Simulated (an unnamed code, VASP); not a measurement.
# Cross-check of Li2O between VASP and the unnamed code

One calculation is typed for both programs; each brings its own data sets and cutoff. How far apart do they land? The cell is taken from a series of VASP runs on this material, whose earlier steps may have relaxed, scaled or displaced it; both programs get it as it stands.

Program: the unnamed code. Level of theory: plane waves, with VASP 6.6.1 beside it; relaxation of cell and atoms at r2SCAN. Results are calculated unless marked as measured.

### Step 1. Starting point

Symmetry: Fm-3m, No. 225, cubic system. The conventional cell has a = 4.570 Å, b = 4.570 Å, c = 4.570 Å, α = 90.00°, β = 90.00°, γ = 90.00°. Nearest to O lie 8 Li at 1.98 Å. Li has 4 O at 1.98 Å nearest. Farther neighbours and most contacts between anions are not listed.

As a file:

```cif
data_structure
_symmetry_space_group_name_H-M 'P 1'
_symmetry_Int_Tables_number 1
_cell_length_a 3.2314
_cell_length_b 3.2314
_cell_length_c 3.2314
_cell_angle_alpha 60.000
_cell_angle_beta 60.000
_cell_angle_gamma 60.000
_cell_volume 23.86
loop_
_atom_site_label
_atom_site_type_symbol
_atom_site_fract_x
_atom_site_fract_y
_atom_site_fract_z
_atom_site_occupancy
O1 O 0.00000 0.00000 0.00000 1
Li2 Li 0.75000 0.75000 0.75000 1
Li3 Li 0.25000 0.25000 0.25000 1
```

### Step 2. The unnamed code: relaxation of cell and atoms, r2SCAN

The unnamed code runs on its default PAW (the set named soft_2) files.

The relaxed volume is the usual yardstick between codes: its relative difference is about their pressure difference at one cell divided by the bulk modulus.

Contents of input.yaml:

```yaml
crystal:
  lattice:
    - [0.0, 2.2849785768, 2.2849785768]
    - [2.2849785768, 0.0, 2.2849785768]
    - [2.2849785768, 2.2849785768, 0.0]
  atoms:
    - { symbol: O, position: [0.0, 0.0, 0.0] }
    - { symbol: Li, position: [0.75, 0.75, 0.75] }
    - { symbol: Li, position: [0.25, 0.25, 0.25] }
hamiltonian:
  xc: r2scan
  pseudopotentials: { kind: paw }
kpoints:
  mp_grid: { grid: [8, 8, 8] }
scf:
  occupations: { method: gaussian, width: 0.03 }
relax:
  f_tol: 0.01
  max_steps: 60
  cell: { stress_tol: 0.05 }
output:
  forces: true
  stress: true
```

The run is started by

```console
dft run input.yaml --threads 4 --pin off --max-ram 9216MiB --backend cpu --events-out ev --progress --plain --runs-dir out
```

Numbers of over 12 decimals in the logs are rounded to 6 here.

The log of the run:

```text
Engine: dft, aarch64-unknown-linux-gnu
Pseudopotentials: kind: paw
Pseudopotential: O, paw, valence charge 6, recommended cutoff 500 eV (meta_gga), O.paw
Pseudopotential: Li, paw, valence charge 3, recommended cutoff 500 eV (meta_gga), Li.paw
Functional definition: r2SCAN
  parameter k0 = 0.174
  parameter k1 = 0.065
  parameter a1 = 4.9479
  exchange = r2scan_x(k0 = k0, k1 = k1, a1 = a1)
  correlation = r2scan_c
Crystal: 3 atoms, lattice volume = 23.860 Å³
Basis set: ecut = 500 eV, 609 PW (Γ), exchange–correlation on 96×96×96 points (64 copies of the dense FFT grid, shifted against one another)
Bands: 10, of which v1, the nominal top of the filled ones, is band 6 counted from 1 (5 counted from 0)
Symmetry: 48 space group operations
Space group: Fm-3m (ITA 225), of the structure as read, at distance tolerance 2.9e-5 Å
k-points: 29 of 512
Non-local potential: O, projectors of the file, l = 0: 2, l = 1: 2, l = 2: 1
Non-local potential: Li, projectors of the file, l = 0: 3, l = 1: 2, l = 2: 1
PAW form: soft (Blöchl's): semilocal exchange-correlation on the pseudo side does not see the compensation charge
PAW frozen core: O, regenerated for the run's functional (the file was generated under x = pbe(κ = 0.804, μ = 0.219515), c = pbe(β = 0.066725))
PAW one-centre angular grid: O, 302 points (default); XC on 160 Gauss nodes
PAW one-centre angular grid: Li, 302 points (default); XC on 327 of its mesh's 2665 points in the sphere
Initial density: superposition of atomic densities (neutral atoms: chi_scale 0, normalization atom), corrected by the library's trained network
Initial wavefunctions: pseudopotential atomic-orbital guess
Functional: x = r2scan, c = r2scan; τ floored in thin density (d = 2e-4 eV/Å³)
SCF iter   1: F=—  HF=-982.102694 eV  |F-HF|=—  |Δ(HF+E_count)|=         —  Δρ=6.79e-3  dr2=1.21e-2  dr2_τ=6.32e-2  ethr=1.77e-3  ⟨swp⟩=5.7  Hψ=1689  notcnv=0
preconditioner: auto → none  [insulator: Δε(μ)=5.883 eV  Ē_g=17.597 eV  σ=0.030 eV  W_gap=1.00  n_scr=8 (ndim 8)  ℏωp=21.5 eV  f_vac=0.000  D(μ)=0.00/eV (n_scr^D=0)  ε∞_Penn≈2.5]
SCF iter   2: F=—  HF=-982.197154 eV  |F-HF|=—  |Δ(HF+E_count)|=   9.45e-2  Δρ=5.18e-3  dr2=2.17e-3  dr2_τ=6.75e-4  ethr=1.01e-4  ⟨swp⟩=3.0  Hψ=921  notcnv=0
SCF iter   3: F=—  HF=-982.196949 eV  |F-HF|=—  |Δ(HF+E_count)|=   2.04e-4  Δρ=1.73e-3  dr2=5.21e-4  dr2_τ=4.29e-5  ethr=1.81e-5  ⟨swp⟩=2.1  Hψ=476  notcnv=0
SCF iter   4: F=—  HF=-982.196893 eV  |F-HF|=—  |Δ(HF+E_count)|=   5.61e-5  Δρ=6.39e-4  dr2=4.90e-5  dr2_τ=4.71e-6  ethr=4.34e-6  ⟨swp⟩=1.0  Hψ=290  notcnv=0
SCF iter   5: F=—  HF=-982.196888 eV  |F-HF|=—  |Δ(HF+E_count)|=   5.32e-6  Δρ=1.45e-4  dr2=1.36e-6  dr2_τ=3.30e-7  ethr=4.08e-7  ⟨swp⟩=1.0  Hψ=292  notcnv=0
SCF iter   6: F=-982.196888 eV  HF=-982.196888 eV  |F-HF|=3.32e-8  |Δ(HF+E_count)|=   1.80e-7  Δρ=2.70e-5  dr2=5.36e-8  dr2_τ=9.02e-9  ethr=8.33e-10  ⟨swp⟩=2.0  Hψ=1043  notcnv=0
SCF 1 converged in 6 iterations: F = -982.196888 eV  dr2 = 5.36e-8
  greatest PAW one-centre occupation: 0.999 electrons in one spin orbital (limit 2), on the Li atom at site 2 (counted from 0), in its partial waves of l = 0
relax step   1: F+E_penalty+E_count = -982.19688791 eV  Δ(F+E_penalty+E_count) = +0.000e0 eV  max|allowed force component| = 9.252e-18 eV/Å  Δτ_max = 0.0000 Å  P = +0.167 GPa  Ω = 23.860 Å³  (6 SCF iters, dr2 threshold 1.00e-7 eV, accepted)
[...]
relax step   2: F+E_penalty+E_count = -982.19689671 eV  Δ(F+E_penalty+E_count) = -8.808e-6 eV  max|allowed force component| = 9.560e-17 eV/Å  Δτ_max = 0.0000 Å  P = +0.114 GPa  Ω = 23.875 Å³  energy of the carried Pulay correction = -3.666e-6 eV  (3 SCF iters, dr2 threshold 6.96e-8 eV, accepted)
[...]
relax step   3: F+E_penalty+E_count = -982.19689991 eV  Δ(F+E_penalty+E_count) = -3.195e-6 eV  max|allowed force component| = 1.264e-16 eV/Å  Δτ_max = 0.0000 Å  P = +0.002 GPa  Ω = 23.905 Å³  energy of the carried Pulay correction = -1.149e-5 eV  (4 SCF iters, dr2 threshold 3.22e-8 eV, accepted)
[...]
relax step   4: F+E_penalty+E_count = -982.19690330 eV  Δ(F+E_penalty+E_count) = -3.390e-6 eV  max|allowed force component| = 4.318e-17 eV/Å  Δτ_max = 0.0000 Å  P = +0.002 GPa  Ω = 23.905 Å³  stress off target by 2.39e-3 GPa  SCF on the basis re-selected at this cell (its energy is not comparable with the rows above)  (4 SCF iters)
basis re-selected at this cell: Δ(F+E_penalty+E_count) = -3.390e-6 eV, ΔP = +0.000 GPa vs the last step (what re-selecting the basis moved, of the pressure what is left beyond the Pulay correction that the steps carried, after the strain that the cell walked since its last selection, with what the two solves' SCF thresholds leave and, on support functions, any second-order correction that the steps lacked; it is no m [...]
SCF converged after 4 iterations
Free energy (F): -982.196903 eV
Harris-Foulkes:  -982.196903 eV  (|F-HF|=2.30e-11)
Internal energy: -982.196903 eV  (E = F + TS)
E sigma→0 (E₀):  -982.196903 eV
Fermi energy:    5.617852 eV
--- Per-component energies (eV) ---
  E_band       = -182.789044
  E_kinetic    = 224.593205
  E_local      = -562.317499  (includes V_loc(G=0)·N_el)
  E_nonlocal   = -18.737489
  E_hartree    = 186.535911
  E_xc         = -96.850840
  E_vxc        = -139.486866  (∫ρ·V_xc dr)
  E_paw        = -203.780980  (= ΣΔE_a)
  E_vpaw       = -68.955425  (= ΣTr[D̂ρ^β])
  E_aug_tail   = 0.000911  (compensation charges beyond the density's cutoff)
  E_vtau       = 9.042285  (kinetic-family band-sum trace: ∫τ·v_τ [+ j·A + Jᵃ·Aᵃ] dr)
  E_ewald      = -511.608181
  E_core_change = -0.031941  (= ΣΔE_core)
  E_smearing   = -0.000000  (= −TS)
  E_closure    = 0.000000  (closes the sum)
  Σ components = -982.196903   (vs F -982.196903, Δ=0.00e0)
--- Forces (eV/Å), atoms counted from 1 ---
  atom   1  O     -0.00000000     0.00000000     0.00000000
  atom   2  Li    -0.00000000     0.00000000     0.00000000
  atom   3  Li    -0.00000000    -0.00000000     0.00000000
  max |Σ_I F_I| component: 9.25e-17 eV/Å
--- Stress (GPa, compression-positive) ---
        0.002390      -0.000000      -0.000000
       -0.000000       0.002390      -0.000000
       -0.000000       0.000000       0.002390
  P = ⅓ Tr σ = 0.0024 GPa (0.024 kbar)
--- Relaxed structure (3 steps of the walk, 3 accepted, 1 SCFs on fresh bases) ---
  F+E_penalty+E_count = -982.19690330 eV   max|allowed force component| = 4.318e-17 eV/Å   (the final SCF, on the basis selected at the relaxed cell)
  cell:  # Å, volume = 23.9051 Å³
    - [0, 2.286408, 2.286408]
    - [2.286408, 0, 2.286408]
    - [2.286408, 2.286408, 0]
  atoms:
    - { symbol: O, position: [0, 0, 0] }
    - { symbol: Li, position: [0.750000, 0.750000, 0.750000] }
    - { symbol: Li, position: [0.25, 0.25, 0.25] }
```

Wall time 1.7 s (4 threads of Arm Neoverse V1, shared host); peak memory 0.36 GiB; 5 s of CPU time.

### Step 3. VASP: relaxation of cell and atoms, r2SCAN

The same cell, functional, mesh and smearing now go to VASP, with its own data sets and cutoff.

Lines of VASP's logs that name or quote its potential files are left out.

Contents of INCAR:

```
SYSTEM = Li2O
PREC = Accurate
ENCUT = 700
EDIFF = 1E-07
NELM = 100
ISMEAR = 0
SIGMA = 0.03
LREAL = .FALSE.
ALGO = Normal
METAGGA = R2SCAN
LASPH = .TRUE.
NBANDS = 12
LORBIT = 11
LWAVE = .FALSE.
LCHARG = .FALSE.
KPAR = 4
IBRION = 2
NSW = 50
ISIF = 3
EDIFFG = -0.002
```

Contents of POSCAR:

```
Li2O
1.0
    0.0000000000      2.2849785768      2.2849785768
    2.2849785768      0.0000000000      2.2849785768
    2.2849785768      2.2849785768      0.0000000000
O Li
1 2
Direct
    0.0000000000      0.0000000000      0.0000000000
    0.7500000000      0.7500000000      0.7500000000
    0.2500000000      0.2500000000      0.2500000000
```

Contents of KPOINTS:

```
Automatic mesh
0
Gamma
8 8 8
0 0 0
```

The projector-augmented-wave data sets are O and Li_sv (PBE family, release 64).

The run is started by

```console
mpirun -np 4 vasp_std
```

The log of the run:

```text
[banner, memory and clock lines left out]
running    4 mpi-ranks, on    1 nodes
 distrk:  each k-point on    1 cores,    4 groups
 distr:  one band on    1 cores,    1 groups

 POSCAR found type information on POSCAR O Li
 POSCAR found :  2 types and       3 ions
|                                                                             |
|               ----> ADVICE to this user running VASP <----                  |
|                                                                             |
|     You enforced a specific xc type in the INCAR file but a different       |
|     [... a line on the potential file left out ...]
|     I HOPE YOU KNOW WHAT YOU ARE DOING!                                     |
|                                                                             |

 LDA part: xc-table for (None), standard interpolation
 POSCAR, INCAR and KPOINTS ok, starting setup
 FFT: planning ... GRIDC
 FFT: planning ... GRID_SOFT
 FFT: planning ... GRID
 WAVECAR not read
 entering main loop
       N       E                     dE             d eps       ncg     rms          rms(c)
DAV:   1     0.500740062266E+02    0.50074E+02   -0.71914E+03   696   0.137E+03
DAV:   2    -0.149028790282E+02   -0.64977E+02   -0.61366E+02   812   0.272E+02
DAV:   3    -0.214085224441E+02   -0.65056E+01   -0.64449E+01  1320   0.644E+01
DAV:   4    -0.214587656810E+02   -0.50243E-01   -0.50232E-01   840   0.778E+00
DAV:   5    -0.214591949646E+02   -0.42928E-03   -0.42928E-03  1008   0.542E-01    0.675E+00
DAV:   6    -0.167230853372E+02    0.47361E+01   -0.47695E+00   760   0.137E+01    0.206E+00
DAV:   7    -0.168111671126E+02   -0.88082E-01   -0.22290E-01   736   0.381E+00    0.158E+00
DAV:   8    -0.168515539137E+02   -0.40387E-01   -0.18329E-01   752   0.381E+00    0.807E-01
DAV:   9    -0.168499729519E+02    0.15810E-02   -0.17672E-01   764   0.278E+00    0.705E-01
DAV:  10    -0.168408436955E+02    0.91293E-02   -0.23604E-02   772   0.983E-01    0.225E-01
DAV:  11    -0.168400326533E+02    0.81104E-03   -0.31384E-03   792   0.471E-01    0.246E-02
DAV:  12    -0.168400534723E+02   -0.20819E-04   -0.69873E-05   964   0.704E-02    0.129E-02
DAV:  13    -0.168401264255E+02   -0.72953E-04   -0.21281E-05   860   0.366E-02    0.577E-03
DAV:  14    -0.168401334864E+02   -0.70609E-05   -0.28591E-06   832   0.111E-02    0.591E-04
DAV:  15    -0.168401301901E+02    0.32963E-05   -0.88745E-08   644   0.284E-03    0.482E-04
DAV:  16    -0.168401257761E+02    0.44140E-05   -0.93164E-09   388   0.868E-04    0.112E-04
DAV:  17    -0.168401257003E+02    0.75815E-07   -0.42442E-09   384   0.503E-04
   1 F= -.16840126E+02 E0= -.16840126E+02  d E =-.168401E+02
 curvature:   0.00 expect dE= 0.000E+00 dE for cont linesearch  0.000E+00
 trial: gam= 0.00000 g(F)=  0.458E-47 g(S)=  0.555E-05 ort = 0.000E+00 (trialstep = 0.100E+01)
 search vector abs. value=  0.555E-05
 bond charge predicted
       N       E                     dE             d eps       ncg     rms          rms(c)
DAV:   1    -0.168401475456E+02   -0.21769E-04   -0.30375E-04   712   0.150E-01    0.317E-02
DAV:   2    -0.168401146491E+02    0.32896E-04   -0.86173E-05   828   0.651E-02    0.977E-03
DAV:   3    -0.168401156911E+02   -0.10420E-05   -0.21502E-06   816   0.153E-02    0.588E-03
DAV:   4    -0.168401164191E+02   -0.72797E-06   -0.32598E-07   976   0.587E-03    0.649E-04
DAV:   5    -0.168401155310E+02    0.88811E-06   -0.64986E-08   392   0.265E-03    0.118E-04
DAV:   6    -0.168401147532E+02    0.77774E-06   -0.43079E-09   372   0.788E-04    0.693E-05
DAV:   7    -0.168401147318E+02    0.21384E-07   -0.91944E-10   372   0.320E-04
   2 F= -.16840115E+02 E0= -.16840115E+02  d E =0.109685E-04
 trial-energy change:    0.000011  1 .order   -0.000004   -0.000006   -0.000002
 step:   1.4197(harm=  1.4197)  dis= 0.00000  next Energy=   -16.840130 (dE=-0.394E-05)
 reached required accuracy - stopping structural energy minimisation
```

Parts of OUTCAR (step 3):

```text
ion  position               nearest neighbor table
   1  0.000  0.000  0.000-   2 1.98   2 1.98   2 1.98   3 1.98   3 1.98   3 1.98   3 1.98   2 1.98

  LATTYP: Found a face centered cubic cell.
 ALAT       =     4.5699571536

 Subroutine GETGRP returns: Found 48 space group operations
 (whereof 48 operations were pure point group operations)

The static configuration has the point symmetry O_h .

 Found     29 irreducible k-points:

   k-points           NKPTS =     29   k-points in BZ     NKDIM =     29   number of bands    NBANDS=     12

   dimension x,y,z NGX =    28 NGY =   28 NGZ =   28
   dimension x,y,z NGXF=    56 NGYF=   56 NGZF=   56

   ENCUT  =  700.0 eV  51.45 Ry    7.17 a.u.   6.97  6.97  6.97*2*pi/ulx,y,z

   NELECT =      12.0000    total number of electrons

 k-points in reciprocal lattice and weights: Automatic mesh
   0.00000000  0.00000000  0.00000000       0.002
   0.12500000  0.00000000  0.00000000       0.016
   0.25000000  0.00000000  0.00000000       0.016
   0.37500000  0.00000000  0.00000000       0.016
   0.50000000  0.00000000  0.00000000       0.008
   0.12500000  0.12500000  0.00000000       0.012
   0.25000000  0.12500000  0.00000000       0.047
   0.37500000  0.12500000  0.00000000       0.047
   0.50000000  0.12500000  0.00000000       0.047
[...]
-0.37500000  0.50000000  0.12500000       0.023
  -0.25000000  0.50000000  0.25000000       0.012

 average (electrostatic) potential at core
       1 -74.5158       2 -64.7114       3 -64.7114

 E-fermi :   1.3443

 k-point     1 :       0.0000    0.0000    0.0000
  band No.  band energies     occupation
    ...
      2     -42.7850      2.00000
      3     -15.3093      2.00000
      4       1.1125      2.00000
      5       1.1125      2.00000
      6       1.1125      2.00000
      7       7.4864      0.00000
      8      14.4131      0.00000
      9      14.4133      0.00000
     10      14.4133      0.00000
     11      21.6813      0.00000
    ...

 k-point     2 :       0.1250    0.0000    0.0000
  band No.  band energies     occupation
    ...
      2     -42.7964      2.00000
      3     -15.2821      2.00000
      4       0.6096      2.00000
      5       1.0384      2.00000
      6       1.0384      2.00000
      7       7.8888      0.00000
      8      14.4482      0.00000
      9      14.6379      0.00000
     10      14.6380      0.00000
     11      20.1560      0.00000
    ...

 k-point     3 :       0.2500    0.0000    0.0000
  band No.  band energies     occupation
    ...
      2     -42.8295      2.00000
      3     -15.2132      2.00000
      4      -0.4386      2.00000
      5       0.8695      2.00000
      6       0.8695      2.00000
      7       8.8894      0.00000
      8      14.2389      0.00000
      9      14.8529      0.00000
     10      14.8530      0.00000
     11      19.3597      0.00000
    ...

  Total       -0.0031694     -0.0031694     -0.0031694      0.0000000      0.0000000     -0.0000000
  in kB       -0.2129267     -0.2129267     -0.2129267      0.0000000      0.0000000     -0.0000000
  external PRESSURE =      -0.2129267 kB  Pullay stress =       0.0000000 kB

  energy-cutoff  :      700.00
  volume of cell :       23.85
      direct lattice vectors                 reciprocal lattice vectors
    -0.000000000  2.284584634  2.284584634    -0.218858165  0.218858165  0.218858165
     2.284584634  0.000000000  2.284584634     0.218858165 -0.218858165  0.218858165
     2.284584634  2.284584634 -0.000000000     0.218858165  0.218858165 -0.218858165

 POSITION                                       TOTAL-FORCE (eV/Angst)
 -----------------------------------------------------------------------------------
      2.28458      0.00000      2.28458        -0.000000     -0.000000     -0.000000
      3.42688      3.42688      3.42688         0.000000      0.000000     -0.000000
      1.14229      1.14229      1.14229         0.000000     -0.000000      0.000000
 -----------------------------------------------------------------------------------
    total drift:                                0.000000      0.000000      0.000000

  FREE ENERGIE OF THE ION-ELECTRON SYSTEM (eV)
  ---------------------------------------------------
  free  energy   TOTEN  =       -16.8401147318 eV

  energy  without entropy=      -16.8401147318  energy(sigma->0) =      -16.84011473

 reached required accuracy - stopping structural energy minimisation

 total charge
# of ion       s       p       d       tot
------------------------------------------
    1        1.534   3.543   0.000   5.077
    2        2.034   0.034   0.000   2.068
    3        2.034   0.034   0.000   2.068
--------------------------------------------------
tot          5.601   3.612   0.000   9.213

[... 3 further parts left out ...]
```

### Step 4. Differences

Known differences besides the potentials themselves: VASP keeps PBE cores, the unnamed code makes them for the functional; both relaxations stop at a tolerance, which leaves soft axes loose, and VASP keeps its plane-wave basis; the cutoff is 500 eV in the unnamed code and 700 eV in VASP; the unnamed code adds a Pulay correction to the stress that steers its cell, VASP none. Total energies have different zeros and are not compared.

The two programs side by side:

```tsv
quantity	unnamed code	VASP	difference
volume (Å³)	23.91	23.85	+0.24 %
edge a after relaxation, in the typed setting (Å)	3.233	3.231	+0.08 %
```

The walks stopped with 0.00 GPa left in the unnamed code and -0.02 GPa in VASP; each walk ends within a tolerance, so the volume difference is uncertain by about these residues over the bulk modulus, most in soft cells.

### Step 5. What came out

* difference in volume (relaxation of cell and atoms, r2SCAN): 0.24 %

The difference in volume is 0.24 % (relaxation of cell and atoms, r2SCAN), within the 1.2 % picked in this series as the mark of a large difference, as far as the stopping tolerances let one tell. Such differences can come from data sets, numerical settings and the points named under the comparisons, not from the functional's error against experiment.

[Lines on the potential files, build, host, timing and source positions are cut from VASP's logs without a mark.]

[Logs are printed without paths, hosts, clocks, repeated set-up lines and the standing remarks that a program may print on its own settings, such as how far it seeks lower states.]

[Hosts, paths, dates, database ids (printed as entryN), source tags and the programs' standing remarks are cut or masked in the printed files.]
